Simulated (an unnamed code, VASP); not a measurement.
# SrB6 in two plane-wave programs, part 2 of 3

Wanted: the spread between two codes on one cell, functional and k mesh.

VASP 6.6.1 and the unnamed code.

So far. Step 3 (VASP: band structure, LDA): The run ends at a pressure of -4.50 GPa, with forces up to 0.76 eV/Å.

The database entry behind the starting cell differs from later determinations by our own check (about 0.2 % short, old inner coordinate), so it need not match the best structure at ambient conditions.

**6. The unnamed code: band structure, r2SCAN**

Level of this step: the unnamed code beside VASP: Kohn-Sham DFT, plane waves, r2SCAN (unnamed code).

The same path points are solved in both programs, so levels can be compared one by one.

input.yaml

```yaml
crystal:
  lattice:
    - [4.19, 0.0, 0.0]
    - [0.0, 4.19, 0.0]
    - [0.0, 0.0, 4.19]
  atoms:
    - { symbol: Sr, position: [0.0, 0.0, 0.0] }
    - { symbol: B, position: [0.5, 0.793, 0.5] }
    - { symbol: B, position: [0.5, 0.207, 0.5] }
    - { symbol: B, position: [0.793, 0.5, 0.5] }
    - { symbol: B, position: [0.207, 0.5, 0.5] }
    - { symbol: B, position: [0.5, 0.5, 0.793] }
    - { symbol: B, position: [0.5, 0.5, 0.207] }
hamiltonian:
  xc: r2scan
  pseudopotentials: { kind: paw }
kpoints:
  mp_grid: { grid: [6, 6, 6] }
  band_path:
    path:
      - [0.0, 0.0, 0.0]
      - [0.0, 0.07143, 0.0]
      - [0.0, 0.21429, 0.0]
      - [0.0, 0.28571, 0.0]
      - [0.0, 0.42857, 0.0]
      - [0.0, 0.5, 0.0]
      - [0.07143, 0.5, 0.0]
      - [0.21429, 0.5, 0.0]
      - [0.28571, 0.5, 0.0]
      - [0.42857, 0.5, 0.0]
      - [0.5, 0.5, 0.0]
      - [0.42857, 0.42857, 0.0]
      - [0.28571, 0.28571, 0.0]
      - [0.14286, 0.14286, 0.0]
      - [0.07143, 0.07143, 0.0]
      - [0.0, 0.0, 0.0]
      - [0.07143, 0.07143, 0.07143]
      - [0.21429, 0.21429, 0.21429]
      - [0.35714, 0.35714, 0.35714]
      - [0.42857, 0.42857, 0.42857]
      - [0.5, 0.5, 0.5]
      - [0.35714, 0.5, 0.35714]
      - [0.28571, 0.5, 0.28571]
      - [0.14286, 0.5, 0.14286]
      - [0.07143, 0.5, 0.07143]
      - [0.5, 0.5, 0.0]
      - [0.5, 0.5, 0.14286]
      - [0.5, 0.5, 0.21429]
      - [0.5, 0.5, 0.35714]
      - [0.5, 0.5, 0.5]
    npoints: 1
scf:
  occupations: { method: gaussian, width: 0.03 }
  n_extra_bands: 9
output:
  forces: true
  stress: true
  eigenvalues: true
```

Run with:

```
dft run input.yaml --threads 4 --pin off --max-ram 9216MiB --backend cpu --events-out ev --progress --plain --runs-dir out
```

Numbers of over 12 decimals in the logs are rounded to 6 here.

Output:

```text
[...]
Crystal: 7 atoms, lattice volume = 73.560 Å³
Basis set: ecut = 500 eV, 1863 PW (Γ), exchange–correlation on 128×128×128 points (64 copies of the dense FFT grid, shifted against one another)
Bands: 23, of which v1, the nominal top of the filled ones, is band 14 counted from 1 (13 counted from 0)
Symmetry: 48 space group operations
[...]
k-points: 20 of 216
[...]
k-point 0: bands = [... 10 lower, 3.4176, 8.4023, 8.4023, 8.4023, 11.9878, 11.9878, 11.9878, 13.3425, ... 5 higher]
  k-point 1: bands = [... 10 lower, 4.5889, 7.7868, 7.7868, 8.4809, 10.7301, 12.6648, 12.6648, 13.6199, ... 5 higher]
  k-point 2: bands = [... 10 lower, 6.3347, 6.9259, 6.9259, 8.6522, 9.4878, 12.9182, 12.9182, 13.9248, ... 5 higher]
  k-point 19: bands = [... 10 lower, 4.9044, 7.8475, 7.8475, 7.8475, 14.0105, 15.0145, 16.0856, 16.0856, ... 5 higher]
[key lines of the parts left out:]
SCF converged after 6 iterations
Free energy (F): -4498.095688 eV
Fermi energy:    8.879255 eV
P = ⅓ Tr σ = 1.0819 GPa (10.819 kbar)
```

Wall time 2.3 s (4 threads of Arm Neoverse V1, shared host); peak memory 0.5 GiB; 8.2 s of CPU time.

**7. VASP: band structure, r2SCAN**

The same cell, functional, mesh and smearing now go to VASP, with its own data sets and cutoff.

INCAR

```
SYSTEM = SrB6
PREC = Accurate
ENCUT = 370
EDIFF = 1E-06
NELM = 100
ISMEAR = 0
SIGMA = 0.03
LREAL = .FALSE.
ALGO = Normal
METAGGA = R2SCAN
LASPH = .TRUE.
NBANDS = 32
LORBIT = 11
LWAVE = .FALSE.
LCHARG = .FALSE.
KPAR = 4
```

POSCAR

```
SrB6
1.0
    4.1900000000      0.0000000000      0.0000000000
    0.0000000000      4.1900000000      0.0000000000
    0.0000000000      0.0000000000      4.1900000000
Sr B
1 6
Direct
    0.0000000000      0.0000000000      0.0000000000
    0.5000000000      0.7930000000      0.5000000000
    0.5000000000      0.2070000000      0.5000000000
    0.7930000000      0.5000000000      0.5000000000
    0.2070000000      0.5000000000      0.5000000000
    0.5000000000      0.5000000000      0.7930000000
    0.5000000000      0.5000000000      0.2070000000
```

KPOINTS

```
Automatic mesh
0
Gamma
6 6 6
0 0 0
```

KPOINTS_OPT

```
Line mode
8
Line-mode
Reciprocal
  0.00000000   0.00000000   0.00000000 GAMMA
  0.00000000   0.50000000   0.00000000 X

  0.00000000   0.50000000   0.00000000 X
  0.50000000   0.50000000   0.00000000 M

  0.50000000   0.50000000   0.00000000 M
  0.00000000   0.00000000   0.00000000 GAMMA

  0.00000000   0.00000000   0.00000000 GAMMA
  0.50000000   0.50000000   0.50000000 R

  0.50000000   0.50000000   0.50000000 R
  0.00000000   0.50000000   0.00000000 X

  0.50000000   0.50000000   0.00000000 M
  0.50000000   0.50000000   0.50000000 R
```

Potentials, in the order of the species: Sr_sv and B (PBE family, release 64).

Run with:

```
mpirun -np 4 vasp_std
```

Output:

```text
[banner, memory and clock lines left out]
running    4 mpi-ranks, on    1 nodes
[...]
|                                                                             |
|               ----> ADVICE to this user running VASP <----                  |
|                                                                             |
|     You enforced a specific xc type in the INCAR file but a different       |
|     [... a line on the potential file left out ...]
|     I HOPE YOU KNOW WHAT YOU ARE DOING!                                     |
|                                                                             |

 LDA part: xc-table for (None), standard interpolation
 POSCAR, INCAR and KPOINTS ok, starting setup
[...]
entering main loop
       N       E                     dE             d eps       ncg     rms          rms(c)
DAV:   1     0.293347982629E+02    0.29335E+02   -0.10672E+04  1280   0.645E+02
DAV:   2    -0.692523996303E+02   -0.98587E+02   -0.93711E+02  1624   0.162E+02
[...]
DAV:  12    -0.627917858416E+02   -0.20872E-05   -0.15254E-05  1608   0.179E-02    0.781E-03
DAV:  13    -0.627917859163E+02   -0.74718E-07   -0.12141E-06  1504   0.602E-03
   1 F= -.62791786E+02 E0= -.62791786E+02  d E =-.143514E-10
 Start KPOINTS_OPT (optional k-point list driver)
k-point batch [1-20\48]
       N       E                     dE             ncg
DAV:   1    -0.134289105967E+04   -0.11562E+05     1280
DAV:   2    -0.327756581752E+04   -0.19347E+04     1632
DAV:   3    -0.334535616166E+04   -0.67790E+02     1848
DAV:   4    -0.334643785654E+04   -0.10817E+01     1768
DAV:   5    -0.334644700311E+04   -0.91466E-02     1704
DAV:   6    -0.334644726031E+04   -0.25720E-03     1680
DAV:   7    -0.334644726889E+04   -0.85789E-05     1352
DAV:   8    -0.334644726918E+04   -0.29785E-06     1112
[...]
k-point batch [41-48\48]
       N       E                     dE             ncg
DAV:   1     0.858005042979E+04   -0.70158E+04      512
DAV:   2     0.778398902412E+04   -0.79606E+03      656
DAV:   3     0.775500139639E+04   -0.28988E+02      760
DAV:   4     0.775451538816E+04   -0.48601E+00      632
DAV:   5     0.775451413047E+04   -0.12577E-02      632
DAV:   6     0.775451412046E+04   -0.10011E-04      672
DAV:   7     0.775451412044E+04   -0.24246E-07      504
```

Parts of OUTCAR (step 7):

```text
  Total        0.6283337      0.6283337      0.6283337      0.0000000     -0.0000000      0.0000000
  in kB       13.6854424     13.6854424     13.6854424      0.0000000     -0.0000000      0.0000000
  external PRESSURE =      13.6854424 kB  Pullay stress =       0.0000000 kB

 POSITION                                       TOTAL-FORCE (eV/Angst)
 -----------------------------------------------------------------------------------
      0.00000      0.00000      0.00000        -0.000000      0.000000      0.000000
      2.09500      3.32267      2.09500         0.000000      0.901219      0.000000
      2.09500      0.86733      2.09500        -0.000000     -0.901219     -0.000000
      3.32267      2.09500      2.09500         0.901219      0.000000      0.000000
      0.86733      2.09500      2.09500        -0.901219     -0.000000     -0.000000
      2.09500      2.09500      3.32267         0.000000      0.000000      0.901219
      2.09500      2.09500      0.86733        -0.000000     -0.000000     -0.901219
 -----------------------------------------------------------------------------------
    total drift:                               -0.000000      0.000000      0.000000

  FREE ENERGIE OF THE ION-ELECTRON SYSTEM (eV)
  ---------------------------------------------------
  free  energy   TOTEN  =       -62.7917859163 eV

  energy  without entropy=      -62.7917859163  energy(sigma->0) =      -62.79178592

[... 2 parts as in an earlier step ...]

[... 1 further part left out ...]
[key lines of the parts left out:]
E-fermi :   4.4172
```

The run ends at a pressure of 1.37 GPa, with forces up to 0.90 eV/Å.

**8. Side by side**

What differs besides the data sets and the points named for the pairs above, as far as they apply: VASP keeps PBE cores, the unnamed code makes them for the functional; the cutoff is 500 eV in the unnamed code and 370 eV in VASP. Total energies have different zeros and are not compared.

Both answers:

| quantity | unnamed code | VASP | difference |
| --- | --- | --- | --- |
| pressure (GPa) | 1.08 | 1.37 | -0.29 |
| gap over the path points (eV) | 0.266 | 0.251 | +0.015 |

Forces (eV/Å; atoms numbered as in POSCAR):

| atom | unnamed code x, y, z | VASP x, y, z |
| --- | --- | --- |
| Sr1 | 0.000, 0.000, 0.000 | 0.000, 0.000, 0.000 |
| B2 | 0.000, 0.862, 0.000 | 0.000, 0.901, 0.000 |
| B3 | 0.000, -0.862, 0.000 | 0.000, -0.901, 0.000 |
| B4 | 0.862, 0.000, 0.000 | 0.901, 0.000, 0.000 |
| B5 | -0.862, 0.000, 0.000 | -0.901, 0.000, 0.000 |
| B6 | 0.000, 0.000, 0.862 | 0.000, 0.000, 0.901 |
| B7 | 0.000, 0.000, -0.862 | 0.000, 0.000, -0.901 |

Levels at points of the path, from each program's valence-band top (eV; 4 filled, then empty):

| k (reciprocal lattice) | unnamed code | VASP |
| --- | --- | --- |
| 0.000 0.000 0.000 | -5.33 -0.34 -0.34 -0.34 3.24 3.24 3.24 | -5.33 -0.35 -0.35 -0.35 3.25 3.25 3.25 |
| 0.000 0.071 0.000 | -5.05 -0.48 -0.48 -0.33 2.85 3.41 3.41 | -5.05 -0.49 -0.49 -0.34 2.86 3.42 3.42 |
| 0.000 0.214 0.000 | -3.64 -1.23 -1.23 -0.22 1.57 4.12 4.12 | -3.64 -1.24 -1.24 -0.23 1.57 4.12 4.12 |
| 0.000 0.286 0.000 | -2.88 -1.61 -1.61 -0.14 1.03 4.21 4.21 | -2.88 -1.61 -1.61 -0.15 1.02 4.20 4.20 |
| 0.000 0.429 0.000 | -2.10 -2.10 -1.72 -0.02 0.36 4.06 4.06 | -2.11 -2.11 -1.73 -0.02 0.34 4.05 4.05 |
| 0.000 0.500 0.000 | -2.17 -2.17 -1.55 0.00 0.27 4.03 4.03 | -2.17 -2.17 -1.55 0.00 0.25 4.02 4.02 |
| 0.071 0.500 0.000 | -2.38 -2.20 -1.51 -0.20 0.46 4.01 4.28 | -2.38 -2.20 -1.52 -0.20 0.44 4.00 4.26 |
| 0.214 0.500 0.000 | -3.36 -2.39 -1.41 -1.23 1.52 3.89 5.72 | -3.36 -2.39 -1.41 -1.24 1.51 3.89 5.70 |
| 0.286 0.500 0.000 | -2.61 -2.50 -1.79 -1.35 2.19 3.85 6.26 | -2.61 -2.51 -1.79 -1.35 2.18 3.85 6.24 |
| 0.429 0.500 0.000 | -2.67 -2.58 -1.44 -1.27 3.51 3.81 5.76 | -2.68 -2.59 -1.44 -1.27 3.52 3.82 5.74 |

The forces differ by 21 meV/Å r.m.s., which is 4.4 % of the r.m.s. force of 0.48 eV/Å (both taken over all components). Among the levels compared (up to four filled and three empty ones at each point), filled levels agree within 12 meV and empty ones within 44 meV.

**9. Further runs**

The difference is large enough to ask for its cause, so further runs change the set-up of one program at a time, as the table lists.

| run | r.m.s. force difference (% of the r.m.s. force) |
| --- | --- |
| as above | 4.4 |
| cores kept as stored, as VASP does | 5.4 |
| unnamed code's larger PAW set (cutoff 760 eV) | 3.3 |
| norm-conserving potentials (cutoff 1160 eV) | 0.94 |

Wall times of the further runs, in the table's order: the unnamed code 2.2 s, the unnamed code 4.3 s and the unnamed code 6.4 s, on 4 threads of Arm Neoverse V1, shared host.

**10. VASP: band structure, LDA, spin-orbit coupling**

The same path points are solved in both programs, so levels can be compared one by one.

Changes to INCAR since step 7:

```diff
@@ -9,5 +9,9 @@
 ALGO = Normal
-METAGGA = R2SCAN
+GGA = CA
+LNONCOLLINEAR = .TRUE.
+MAGMOM = 0 0 0 0 0 0 0 0 0 0 0 0 0 0 0 0 0 0 0 0 0
+NBANDS = 42
+GGA_COMPAT = .FALSE.
 LASPH = .TRUE.
-NBANDS = 32
+LSORBIT = .TRUE.
 LORBIT = 11
```

POSCAR is that of step 7.

KPOINTS

```
Automatic mesh
0
Gamma
4 4 4
0 0 0
```

KPOINTS_OPT is that of step 7.

The projector-augmented-wave data sets are Sr_sv and B (LDA family, release 64).

Run with:

```
mpirun -np 4 vasp_ncl
```

Output:

```text
[... set-up lines as in an earlier step ...]
 entering main loop
       N       E                     dE             d eps       ncg     rms          rms(c)
DAV:   1     0.736928535728E+02    0.73693E+02   -0.10893E+04   840   0.947E+02
DAV:   2    -0.496342363076E+02   -0.12333E+03   -0.11892E+03  1044   0.221E+02
DAV:   3    -0.553095267663E+02   -0.56753E+01   -0.56439E+01  1214   0.423E+01
DAV:   4    -0.554979839173E+02   -0.18846E+00   -0.18822E+00  1248   0.580E+00
[...]
DAV:  13    -0.498929560931E+02    0.11289E-04   -0.68891E-05  1218   0.440E-02    0.210E-02
DAV:  14    -0.498929550432E+02    0.10499E-05   -0.14466E-05  1164   0.187E-02    0.730E-03
DAV:  15    -0.498929543336E+02    0.70958E-06   -0.30871E-06  1040   0.925E-03
   1 F= -.49892954E+02 E0= -.49892525E+02  d E =-.858070E-03  mag=     0.0000    -0.0000    -0.0000
 Start KPOINTS_OPT (optional k-point list driver)
k-point batch [1-10\48]
       N       E                     dE             ncg
DAV:   1    -0.319952770413E+03   -0.28308E+04      840
DAV:   2    -0.142876620178E+04   -0.11088E+04     1062
DAV:   3    -0.149256312759E+04   -0.63797E+02     1174
DAV:   4    -0.149480836539E+04   -0.22452E+01     1186
DAV:   5    -0.149484234830E+04   -0.33983E-01     1182
DAV:   6    -0.149484311219E+04   -0.76389E-03     1200
DAV:   7    -0.149484312015E+04   -0.79512E-05     1110
DAV:   8    -0.149484312036E+04   -0.21031E-06      832
[...]
k-point batch [41-48\48]
       N       E                     dE             ncg
DAV:   1     0.714983253118E+03   -0.66532E+04      672
DAV:   2    -0.207573178973E+03   -0.92256E+03      848
DAV:   3    -0.252769432853E+03   -0.45196E+02     1048
DAV:   4    -0.253712904768E+03   -0.94347E+00     1000
DAV:   5    -0.253732756286E+03   -0.19852E-01      990
DAV:   6    -0.253732964407E+03   -0.20812E-03      984
DAV:   7    -0.253732970701E+03   -0.62945E-05      932
DAV:   8    -0.253732970735E+03   -0.33392E-07      728
```

From OUTCAR (step 10):

```text
  Total       -2.0667950     -2.0667950     -2.0667950      0.0000000      0.0000000     -0.0000000
  in kB      -45.0158972    -45.0158972    -45.0158972      0.0000000      0.0000000     -0.0000000
  external PRESSURE =     -45.0158972 kB  Pullay stress =       0.0000000 kB

 POSITION                                       TOTAL-FORCE (eV/Angst)
 -----------------------------------------------------------------------------------
      0.00000      0.00000      0.00000        -0.000000      0.000000     -0.000000
      2.09500      3.32267      2.09500        -0.000000      0.732502     -0.000000
      2.09500      0.86733      2.09500        -0.000000     -0.732502     -0.000000
      3.32267      2.09500      2.09500         0.732502     -0.000000     -0.000000
      0.86733      2.09500      2.09500        -0.732502      0.000000     -0.000000
      2.09500      2.09500      3.32267         0.000000      0.000000      0.732502
      2.09500      2.09500      0.86733         0.000000     -0.000000     -0.732502
 -----------------------------------------------------------------------------------
    total drift:                               -0.000000      0.000000      0.000000

  FREE ENERGIE OF THE ION-ELECTRON SYSTEM (eV)
  ---------------------------------------------------
  free  energy   TOTEN  =       -49.8929543336 eV

  energy  without entropy=      -49.8920962634  energy(sigma->0) =      -49.89252530

 magnetization (x)
# of ion       s       p       d       tot
------------------------------------------
    1        0.000  -0.000   0.000  -0.000
    2        0.000   0.000   0.000   0.000
    3        0.000  -0.000   0.000  -0.000
    4        0.000   0.000   0.000   0.000
    5        0.000   0.000   0.000   0.000
    6       -0.000  -0.000   0.000  -0.000
    7        0.000   0.000   0.000   0.000
--------------------------------------------------
tot         -0.000  -0.000   0.000  -0.000

 magnetization (y)
# of ion       s       p       d       tot
------------------------------------------
    1        0.000  -0.000   0.000   0.000
    2        0.000   0.000   0.000   0.000
    3        0.000   0.000   0.000   0.000
    4        0.000  -0.000   0.000  -0.000
    5       -0.000  -0.000   0.000  -0.000
    6        0.000   0.000   0.000   0.000
    7        0.000  -0.000   0.000  -0.000
--------------------------------------------------
tot          0.000  -0.000   0.000  -0.000

 magnetization (z)
# of ion       s       p       d       tot
------------------------------------------
    1        0.000  -0.000   0.000   0.000
    2       -0.000   0.000   0.000   0.000
    3        0.000  -0.000   0.000   0.000
    4        0.000   0.000   0.000   0.000
    5        0.000  -0.000   0.000   0.000
    6        0.000   0.000   0.000   0.000
    7       -0.000   0.000   0.000  -0.000
--------------------------------------------------
tot          0.000  -0.000   0.000   0.000

[... 1 part as in an earlier step ...]

[... 2 further parts left out ...]
[key lines of the parts left out:]
E-fermi :   4.2833
```

The run ends at a pressure of -4.50 GPa, with forces up to 0.73 eV/Å.

[end of part 2 of 3]

[Lines on the potential files, build, host, timing and source positions are cut from VASP's logs without a mark.]

[Logs are printed without paths, hosts, clocks, repeated set-up lines and the standing remarks that a program may print on its own settings, such as how far it seeks lower states.]

[Hosts, paths, dates, database ids (printed as entryN), source tags and the programs' standing remarks are cut or masked in the printed files.]
